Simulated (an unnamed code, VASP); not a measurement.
# TaSe2 in two plane-wave programs, part 2 of 2

Aim: how closely do two programs agree when they are given the same cell, functional and k mesh? The cell is taken from a series of runs on this material, whose earlier steps may have relaxed, scaled, displaced or heated it; both programs get it as it stands.

VASP 6.6.1 and the unnamed code.

So far: The structure; the unnamed code: zone-centre phonons, PBEsol.

### Step 3. VASP: zone-centre phonons, PBEsol

Level of this step: PBEsol; plane waves and PAW (Ta_pv, Se) (VASP).

The same cell, functional, mesh and smearing now go to VASP, with its own data sets.

Lines of VASP's logs that name or quote its potential files are left out.

File INCAR:

```
SYSTEM = TaSe2
PREC = Accurate
ENCUT = 500
EDIFF = 1E-08
NELM = 120
ISMEAR = 1
SIGMA = 0.2
LREAL = .FALSE.
ALGO = Normal
GGA = PS
NBANDS = 17
LASPH = .TRUE.
LORBIT = 11
LWAVE = .FALSE.
LCHARG = .FALSE.
ISIF = 2
IBRION = 8
GGA_COMPAT = .FALSE.
KPAR = 2
```

File POSCAR:

```
TaSe2
1.0
    1.7067817040      0.9854108762      6.4776572593
   -1.7067817040      0.9854108762      6.4776572593
    0.0000000000     -1.9708217525      6.4776572593
Ta Se
1 2
Direct
    0.0000000000      0.0000000000      0.0000000000
    0.2473242252      0.2473242252      0.2473242252
    0.7526757748      0.7526757748      0.7526757748
```

File KPOINTS:

```
Automatic mesh
0
Gamma
6 6 6
0 0 0
```

PAW data sets: Ta_pv and Se (PBE family, release 64).

Run with:

```
mpirun -np 2 vasp_std
```

Numbers of over 12 decimals in the logs are rounded to 6 here.

What it wrote:

```text
[banner, memory and clock lines left out]
running    2 mpi-ranks, on    1 nodes
 distrk:  each k-point on    1 cores,    2 groups
 distr:  one band on    1 cores,    1 groups

 POSCAR found type information on POSCAR TaSe
 POSCAR found :  2 types and       3 ions
|                                                                             |
|               ----> ADVICE to this user running VASP <----                  |
|                                                                             |
|     You enforced a specific xc type in the INCAR file but a different       |
|     [... a line on the potential file left out ...]
|     I HOPE YOU KNOW WHAT YOU ARE DOING!                                     |
|                                                                             |

 LDA part: xc-table for (Slater+PW92), standard interpolation
 POSCAR, INCAR and KPOINTS ok, starting setup
 FFT: planning ... GRIDC
 FFT: planning ... GRID_SOFT
 FFT: planning ... GRID
 WAVECAR not read
 entering main loop
       N       E                     dE             d eps       ncg     rms          rms(c)
DAV:   1     0.143802454140E+03    0.14380E+03   -0.11121E+04  1096   0.116E+03
DAV:   2    -0.174485873846E+02   -0.16125E+03   -0.15865E+03  1443   0.283E+02
DAV:   3    -0.236654750263E+02   -0.62169E+01   -0.61866E+01  1384   0.527E+01
DAV:   4    -0.237242329288E+02   -0.58758E-01   -0.58649E-01  1402   0.545E+00
DAV:   5    -0.237248210271E+02   -0.58810E-03   -0.58787E-03  1433   0.504E-01    0.158E+01
DAV:   6    -0.228045973756E+02    0.92022E+00   -0.46742E+00  1277   0.128E+01    0.731E+00
DAV:   7    -0.226717669574E+02    0.13283E+00   -0.11966E+00  1190   0.527E+00    0.390E+00
DAV:   8    -0.226205892471E+02    0.51178E-01   -0.26616E-01  1380   0.322E+00    0.480E-01
DAV:   9    -0.226186808524E+02    0.19084E-02   -0.14882E-02  1203   0.854E-01    0.151E-01
DAV:  10    -0.226184307895E+02    0.25006E-03   -0.24053E-03  1375   0.274E-01    0.539E-02
DAV:  11    -0.226184585172E+02   -0.27728E-04   -0.30087E-04  1252   0.100E-01    0.358E-02
DAV:  12    -0.226184721358E+02   -0.13619E-04   -0.30125E-05  1334   0.377E-02    0.192E-02
DAV:  13    -0.226184702345E+02    0.19013E-05   -0.16041E-05  1331   0.254E-02    0.237E-03
DAV:  14    -0.226184702334E+02    0.11009E-08   -0.13866E-06  1194   0.700E-03    0.198E-03
DAV:  15    -0.226184702124E+02    0.20941E-07   -0.31463E-07  1387   0.381E-03    0.366E-04
DAV:  16    -0.226184702154E+02   -0.29652E-08   -0.92682E-09   868   0.656E-04
   1 F= -.22618470E+02 E0= -.22615663E+02  d E =-.842250E-02
 Linear response reoptimize wavefunctions to high precision
DAV:   1    -0.226184702198E+02   -0.44261E-08   -0.12073E-09   992   0.254E-04
DAV:   2    -0.226184702198E+02    0.25011E-10   -0.70074E-11   597   0.703E-05
 Linear response DOF=           4
 Linear response progress:
  Degree of freedom:   1/  4
       N       E                     dE             d eps       ncg     rms          rms(c)
RMM:   1    -0.148488087419E+00   -0.14849E+00    0.11961E+01  2481   0.270E+01
RMM:   2    -0.180457686880E+00   -0.31970E-01   -0.36373E-02  3487   0.156E+00    0.114E-01
RMM:   3    -0.179875795982E+00    0.58189E-03   -0.28040E-03  4364   0.286E-01    0.622E-02
RMM:   4    -0.179263529714E+00    0.61227E-03   -0.28792E-04  4399   0.106E-01    0.187E-02
RMM:   5    -0.179101583574E+00    0.16195E-03   -0.15730E-05  4648   0.275E-02    0.521E-03
RMM:   6    -0.179073475592E+00    0.28108E-04    0.55368E-06  4646   0.951E-03    0.115E-03
RMM:   7    -0.179069630888E+00    0.38447E-05    0.15616E-07  4754   0.379E-03    0.419E-04
RMM:   8    -0.179070216026E+00   -0.58514E-06    0.34540E-06  4750   0.180E-03    0.907E-05
RMM:   9    -0.179070897761E+00   -0.68174E-06    0.27358E-06  4935   0.932E-04    0.572E-05
RMM:  10    -0.179071401197E+00   -0.50344E-06    0.21949E-06  4517   0.581E-04    0.357E-05
RMM:  11    -0.179071857347E+00   -0.45615E-06    0.46690E-07  4441   0.402E-04    0.151E-05
RMM:  12    -0.179071943584E+00   -0.86236E-07    0.44816E-07  4817   0.240E-04    0.787E-06
RMM:  13    -0.179071975490E+00   -0.31906E-07    0.61054E-07  4822   0.155E-04    0.692E-06
RMM:  14    -0.179072033228E+00   -0.57739E-07    0.39879E-08  4605   0.111E-04    0.514E-06
RMM:  15    -0.179072072612E+00   -0.39383E-07    0.66277E-08  4652   0.843E-05    0.319E-06
RMM:  16    -0.179072143264E+00   -0.70652E-07    0.99876E-08  4531   0.687E-05    0.130E-06
RMM:  17    -0.179072118493E+00    0.24770E-07    0.57647E-08  4337   0.501E-05    0.174E-06
RMM:  18    -0.179072144466E+00   -0.25973E-07    0.37526E-08  4507   0.410E-05    0.740E-07
RMM:  19    -0.179072140830E+00    0.36364E-08    0.22652E-08  3470   0.340E-05    0.112E-06
 first order change of Fermi-energy   0.30724E-04
 force on displaced ion       1 direction 1 :  -2.808   0.000  -0.000
 Linear response progress:
  Degree of freedom:   2/  4
       N       E                     dE             d eps       ncg     rms          rms(c)
RMM:   1    -0.176690975674E+00   -0.17669E+00    0.13651E+01  1162   0.281E+01
RMM:   2    -0.210416639312E+00   -0.33726E-01   -0.43105E-02  1663   0.161E+00    0.135E-01
RMM:   3    -0.209407372624E+00    0.10093E-02   -0.38102E-03  1942   0.334E-01    0.734E-02
RMM:   4    -0.208774892866E+00    0.63248E-03   -0.46050E-04  2143   0.120E-01    0.374E-02
RMM:   5    -0.208519473546E+00    0.25542E-03   -0.76975E-05  2221   0.360E-02    0.145E-02
RMM:   6    -0.208406264267E+00    0.11321E-03   -0.15501E-05  2079   0.130E-02    0.145E-03
RMM:   7    -0.208416821886E+00   -0.10558E-04   -0.17216E-06  2125   0.505E-03    0.832E-04
RMM:   8    -0.208417667346E+00   -0.84546E-06   -0.35874E-06  2084   0.258E-03    0.381E-04
RMM:   9    -0.208416980211E+00    0.68714E-06   -0.25098E-06  2126   0.144E-03    0.154E-04
RMM:  10    -0.208416998130E+00   -0.17919E-07   -0.98450E-07  2169   0.923E-04    0.753E-05
RMM:  11    -0.208417111713E+00   -0.11358E-06   -0.93361E-07  2097   0.536E-04    0.463E-05
RMM:  12    -0.208417196614E+00   -0.84901E-07   -0.67363E-07  2171   0.335E-04    0.244E-05
RMM:  13    -0.208417357673E+00   -0.16106E-06   -0.17088E-07  2205   0.226E-04    0.692E-06
RMM:  14    -0.208417349238E+00    0.84347E-08   -0.66168E-08  2349   0.148E-04    0.432E-06
 first order change of Fermi-energy   0.18164E-03
 force on displaced ion       1 direction 3 :   0.000   0.000 -23.221
 Linear response progress:
  Degree of freedom:   3/  4
       N       E                     dE             d eps       ncg     rms          rms(c)
RMM:   1    -0.734651020788E-01   -0.73465E-01    0.62623E-02  9283   0.148E+00
RMM:   2    -0.745488619839E-01   -0.10838E-02   -0.16657E-03  6487   0.237E-01    0.874E-02
RMM:   3    -0.747338522587E-01   -0.18499E-03   -0.17912E-04  6722   0.642E-02    0.500E-02
RMM:   4    -0.750190445501E-01   -0.28519E-03   -0.76035E-05  6638   0.460E-02    0.101E-02
RMM:   5    -0.750125586390E-01    0.64859E-05   -0.51779E-06  6707   0.130E-02    0.225E-03
RMM:   6    -0.750094475810E-01    0.31111E-05   -0.56053E-07  7329   0.325E-03    0.108E-03
RMM:   7    -0.750075606708E-01    0.18869E-05   -0.64884E-08  7071   0.964E-04    0.283E-04
RMM:   8    -0.750076529141E-01   -0.92243E-07    0.15077E-08  7174   0.403E-04    0.858E-05
RMM:   9    -0.750078628411E-01   -0.20993E-06   -0.20737E-08  7325   0.161E-04    0.389E-05
RMM:  10    -0.750077449108E-01    0.11793E-06   -0.63834E-09  6975   0.717E-05    0.979E-06
RMM:  11    -0.750077342033E-01    0.10707E-07   -0.15101E-09  7240   0.344E-05    0.641E-06
RMM:  12    -0.750077091898E-01    0.25014E-07   -0.75903E-09  7233   0.233E-05    0.110E-06
RMM:  13    -0.750077113523E-01   -0.21625E-08   -0.12765E-08  6450   0.191E-05    0.685E-07
 first order change of Fermi-energy   0.11492E-03
 force on displaced ion       2 direction 1 :  -3.871   0.001  -0.001
 Linear response progress:
  Degree of freedom:   4/  4
       N       E                     dE             d eps       ncg     rms          rms(c)
RMM:   1    -0.106580464045E+00   -0.10658E+00    0.86687E-02  2543   0.160E+00
RMM:   2    -0.105321840576E+00    0.12586E-02   -0.25070E-03  1926   0.281E-01    0.193E-01
RMM:   3    -0.105315804373E+00    0.60362E-05   -0.25732E-04  1819   0.853E-02    0.130E-01
RMM:   4    -0.105411395887E+00   -0.95592E-04   -0.86732E-05  1852   0.475E-02    0.687E-02
RMM:   5    -0.105502263131E+00   -0.90867E-04   -0.32121E-05  1787   0.324E-02    0.794E-03
RMM:   6    -0.105479912056E+00    0.22351E-04   -0.27046E-06  1855   0.102E-02    0.210E-03
RMM:   7    -0.105474381301E+00    0.55308E-05   -0.22283E-07  2040   0.330E-03    0.818E-04
RMM:   8    -0.105476422568E+00   -0.20413E-05   -0.72582E-09  1906   0.824E-04    0.264E-04
RMM:   9    -0.105476315392E+00    0.10718E-06   -0.53132E-09  1990   0.299E-04    0.999E-05
RMM:  10    -0.105476294799E+00    0.20593E-07    0.37181E-09  2017   0.112E-04    0.298E-05
RMM:  11    -0.105476257184E+00    0.37615E-07   -0.15993E-09  1948   0.593E-05    0.821E-06
RMM:  12    -0.105476261154E+00   -0.39704E-08   -0.68236E-09  2020   0.325E-05    0.308E-06
 first order change of Fermi-energy   0.23896E+00
 force on displaced ion       2 direction 3 :   0.000   0.000 -12.434
 Linear response finished
```

OUTCAR, selected parts (step 3):

```text
ion  position               nearest neighbor table
   1  0.000  0.000  0.000-   3 2.58   2 2.58   3 2.58   3 2.58   2 2.58   2 2.58
   2  0.247  0.247  0.247-   1 2.58   1 2.58   1 2.58
   3  0.753  0.753  0.753-   1 2.58   1 2.58   1 2.58

  LATTYP: Found a trigonal (rhomboedric) cell.
 ALAT       =     6.7708331798
 COS(alpha) =     0.8729128251

 Subroutine GETGRP returns: Found 12 space group operations
 (whereof 12 operations were pure point group operations)

The static configuration has the point symmetry D_3d.

 Found     32 irreducible k-points:

   k-points           NKPTS =     32   k-points in BZ     NKDIM =     32   number of bands    NBANDS=     17

   dimension x,y,z NGX =    50 NGY =   50 NGZ =   50
   dimension x,y,z NGXF=   100 NGYF=  100 NGZF=  100

   ENCUT  =  500.0 eV  36.75 Ry    6.06 a.u.  12.34 12.34 12.34*2*pi/ulx,y,z

   NELECT =      23.0000    total number of electrons

 k-points in reciprocal lattice and weights: Automatic mesh
   0.00000000  0.00000000  0.00000000       0.005
   0.16666667  0.00000000  0.00000000       0.028
   0.33333333 -0.00000000  0.00000000       0.028
   0.50000000 -0.00000000  0.00000000       0.014
   0.16666667  0.16666667  0.00000000       0.028
   0.33333333  0.16666667  0.00000000       0.056
   0.50000000  0.16666667  0.00000000       0.056
  -0.33333333  0.16666667 -0.00000000       0.056
  -0.16666667  0.16666667  0.00000000       0.028
[...]
-0.33333333  0.50000000  0.33333333       0.028
   0.50000000  0.50000000  0.50000000       0.005

 average (electrostatic) potential at core
       1 -38.5817       2 -53.7659       3 -53.7659

  Total        0.1725019      0.1725019      0.2013812      0.0000000     -0.0000000      0.0000000
  in kB        4.2280473      4.2280473      4.9358841      0.0000000     -0.0000000      0.0000000
  external PRESSURE =       4.4639929 kB  Pullay stress =       0.0000000 kB

  energy-cutoff  :      500.00
  volume of cell :       65.37
      direct lattice vectors                 reciprocal lattice vectors
     1.706781704  0.985410876  6.477657259     0.292949004  0.169134186  0.051458933
    -1.706781704  0.985410876  6.477657259    -0.292949004  0.169134186  0.051458933
     0.000000000 -1.970821753  6.477657259     0.000000000 -0.338268372  0.051458933

 POSITION                                       TOTAL-FORCE (eV/Angst)
 -----------------------------------------------------------------------------------
      0.00000      0.00000      0.00000        -0.000000     -0.000000     -0.000000
      0.00000     -0.00000      4.80624         0.000000      0.000000     -0.084198
      0.00000     -0.00000     14.62673         0.000000     -0.000000      0.084198
 -----------------------------------------------------------------------------------
    total drift:                                0.000000      0.000000      0.000000

 Eigenvectors and eigenvalues of the dynamical matrix
 ----------------------------------------------------

   1 f  =    8.203653 THz    51.545074 2PiTHz  273.644418 cm-1    33.927569 meV
             X         Y         Z           dx          dy          dz
      0.000000  0.000000  0.000000     0.000000    0.000000   -0.682657
      0.000000 -0.000000  4.806245     0.000000   -0.000000    0.516710
      0.000000 -0.000000 14.626727    -0.000000   -0.000000    0.516710

   2 f  =    6.406007 THz    40.250127 2PiTHz  213.681383 cm-1    26.493103 meV
             X         Y         Z           dx          dy          dz
      0.000000  0.000000  0.000000     0.000000   -0.000000   -0.000000
      0.000000 -0.000000  4.806245     0.000000   -0.000000    0.707107
      0.000000 -0.000000 14.626727    -0.000000    0.000000   -0.707107

   3 f  =    4.428449 THz    27.824764 2PiTHz  147.717150 cm-1    18.314584 meV
             X         Y         Z           dx          dy          dz
      0.000000  0.000000  0.000000    -0.000000    0.000000   -0.000000
      0.000000 -0.000000  4.806245    -0.707107    0.000003    0.000000
      0.000000 -0.000000 14.626727     0.707107   -0.000003   -0.000000

   4 f  =    4.428449 THz    27.824764 2PiTHz  147.717150 cm-1    18.314584 meV
             X         Y         Z           dx          dy          dz
      0.000000  0.000000  0.000000     0.000000   -0.000000    0.000000
      0.000000 -0.000000  4.806245    -0.000003   -0.707107   -0.000000
      0.000000 -0.000000 14.626727     0.000003    0.707107    0.000000

   5 f  =    2.854791 THz    17.937183 2PiTHz   95.225591 cm-1    11.806463 meV
             X         Y         Z           dx          dy          dz
      0.000000  0.000000  0.000000     0.682180   -0.000002    0.000000
      0.000000 -0.000000  4.806245    -0.517025    0.000002    0.000000
      0.000000 -0.000000 14.626727    -0.517025    0.000002    0.000000

   6 f  =    2.854791 THz    17.937183 2PiTHz   95.225591 cm-1    11.806463 meV
             X         Y         Z           dx          dy          dz
      0.000000  0.000000  0.000000    -0.000002   -0.682180   -0.000000
      0.000000 -0.000000  4.806245     0.000002    0.517025    0.000000
      0.000000 -0.000000 14.626727     0.000002    0.517025    0.000000

   7 f/i=    0.000012 THz     0.000076 2PiTHz    0.000403 cm-1     0.000050 meV
             X         Y         Z           dx          dy          dz
      0.000000  0.000000  0.000000     0.000000   -0.000000   -0.730739
      0.000000 -0.000000  4.806245     0.000000   -0.000000   -0.482711
      0.000000 -0.000000 14.626727     0.000000   -0.000000   -0.482711

   8 f/i=    0.001867 THz     0.011730 2PiTHz    0.062274 cm-1     0.007721 meV
             X         Y         Z           dx          dy          dz
      0.000000  0.000000  0.000000     0.628251   -0.374074    0.000000
      0.000000 -0.000000  4.806245     0.414467   -0.246783    0.000000
      0.000000 -0.000000 14.626727     0.414467   -0.246783    0.000000

   9 f/i=    0.001867 THz     0.011730 2PiTHz    0.062274 cm-1     0.007721 meV
             X         Y         Z           dx          dy          dz
      0.000000  0.000000  0.000000    -0.374074   -0.628251    0.000000
      0.000000 -0.000000  4.806245    -0.246783   -0.414467    0.000000
      0.000000 -0.000000 14.626727    -0.246783   -0.414467    0.000000

 ELASTIC MODULI CONTR FROM IONIC RELAXATION (kBar)
 Direction    XX          YY          ZZ          XY          YZ          ZX
 --------------------------------------------------------------------------------
 XX        -767.7681   -482.0774  -1001.8264     -0.0000   -359.6368     -0.0000
 YY        -482.0774   -767.7681  -1001.8264      0.0000    359.6368      0.0000
 ZZ       -1001.8264  -1001.8264  -1606.0482     -0.0000      0.0000     -0.0000
 XY          -0.0000      0.0000     -0.0000   -142.8454     -0.0000   -347.8573
 YZ        -359.6368    359.6368      0.0000     -0.0000   -905.4452     -0.0000
 ZX          -0.0000      0.0000     -0.0000   -347.8573     -0.0000   -847.1026
 --------------------------------------------------------------------------------
```

### Step 4. Side by side

Known differences besides the potentials themselves: VASP's run holds the zone centre alone; the data sets hold 45 valence electrons in the unnamed code (on its PAW soft_1 files) and 23 in VASP; the cutoff is 420 eV in the unnamed code and 500 eV in VASP; the unnamed code makes its cores anew for this functional, VASP keeps those of its PBE data sets. Total energies have different zeros and are not compared.

Compared:

```tsv
quantity	unnamed code	VASP	difference
optical mode 1 to 2 (cm⁻¹)	88.4	95.2	-7.17 %
optical mode 3 to 4 (cm⁻¹)	147.2	147.7	-0.33 %
optical mode 5 (cm⁻¹)	212.4	213.7	-0.58 %
optical mode 6 (cm⁻¹)	272.8	273.6	-0.30 %
```

Modes are paired by rising frequency, not by their patterns, so a pair may set unlike modes beside each other; they are those without the splitting of longitudinal modes.

### Step 5. Summary of results

| Item | Value |
| --- | --- |
| r.m.s. difference of the optical zone-centre modes, each program's sorted by frequency (zone-centre phonons, PBEsol) | 4.0 cm⁻¹ |
| difference in optical mode 1 to 2 (zone-centre phonons, PBEsol) | -7.2 % |

**Reading.** The r.m.s. difference of the optical zone-centre modes, each program's sorted by frequency is 4.0 cm⁻¹ (zone-centre phonons, PBEsol). The data sets hold unlike numbers of valence electrons (45 in the unnamed code and 23 in VASP), so part of the differences may come from the potentials. Among the rows given in per cent, the largest difference of the zone-centre phonons, PBEsol pair is in optical mode 1 to 2, -7.2 %. How closely two codes agree says nothing of how well the functional describes the real material.

[Lines on the potential files, build, host, timing and source positions are cut from VASP's logs without a mark.]

[Logs are printed without paths, hosts, clocks, repeated set-up lines and the standing remarks that a program may print on its own settings, such as how far it seeks lower states.]

[Hosts, paths, dates, database ids (printed as entryN), source tags and the programs' standing remarks are cut or masked in the printed files.]

[VASP runs that did not converge can be left out without a line of their own.]
